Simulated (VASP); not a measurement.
**Cu3Ni7N2: work function with PBE**

The system is Cu3Ni7N2, a slab with vacuum.

```
CELL_PARAMETERS angstrom
3.70213 0.00000 0.00000
0.00000 3.70213 0.00000
0.00000 0.00000 22.40425
ATOMIC_POSITIONS crystal
Cu 0.00000 0.00000 0.33476
Cu 0.00000 0.00000 0.50000
Cu 0.00000 0.00000 0.66524
Ni 0.50000 0.50000 0.33476
Ni 0.50000 0.00000 0.41738
Ni 0.00000 0.50000 0.41738
Ni 0.50000 0.50000 0.50000
Ni 0.50000 0.00000 0.58262
Ni 0.00000 0.50000 0.58262
Ni 0.50000 0.50000 0.66524
N 0.50000 0.50000 0.41738
N 0.50000 0.50000 0.58262
```

The cell isn't the ideal one: the (1 0 0) slab of CuNi3N, cut from the database cell, not relaxed.

```
Program                : VASP 6.6.1
Task                   : work function
Functional             : PBE
Potentials or basis    : VASP PAW PBE potentials, release 64 (Cu, Ni, N)
Cutoff                 : 520 eV
k mesh                 : 7 × 7 × 1
Occupations            : gaussian, width 0.05 eV
Spin                   : collinear spin, ferromagnetic start
Starting moments       : [0.6, 0.6, 0.6, 1.0, 1.0, 1.0, 1.0, 1.0, 1.0, 1.0, 0.0, 0.0] μB
Dipole correction      : yes
Further INCAR settings : ALGO = Normal; EDIFF = 1e-06
```

The largest force is 0.899 eV/Å and the band gap on the k mesh is none (metal or under the smearing width). The net moment is 0.00 μB per cell and the valence electrons inside the program's atomic spheres are Cu 9.88, 9.97; Ni 9.18, 9.49; N 3.75. The work function of the upper face is 4.55 eV and the work function of the lower face is 4.55 eV.

Forces on the atoms (eV/Å):
```
Cu   0.000  0.000  0.002
Cu   0.000  0.000  0.000
Cu   0.000  0.000 -0.002
Ni   0.000  0.000  0.315
Ni   0.000  0.000 -0.005
Ni   0.000  0.000 -0.005
Ni   0.000  0.000  0.000
Ni   0.000  0.000  0.005
Ni   0.000  0.000  0.005
Ni   0.000  0.000 -0.315
N    0.000  0.000 -0.899
N    0.000  0.000  0.899
```

Levels at points of the mesh, in eV from the Fermi level:
Spin up:
| k point | band 54 | band 55 | band 56 | band 57 | band 58 | band 59 | band 60 | band 61 |
| --- | --- | --- | --- | --- | --- | --- | --- | --- |
| (0.00, 0.00, 0.00) | -0.46 | -0.37 | -0.29 | -0.27 | -0.26 | -0.05 | -0.05 | 2.28 |
Spin down:
```csv
k point,band 53,band 54,band 55,band 56,band 57,band 58,band 59,band 60,band 61,band 62
"(0.00, 0.00, 0.00)",-0.48,-0.46,-0.37,-0.29,-0.27,-0.26,-0.05,-0.05,2.28,2.43
```

It took 16 min on 1 thread of Intel(R) Xeon(R) Platinum 8488C (Sapphire Rapids), on a shared host, peak memory 0.63 GiB.
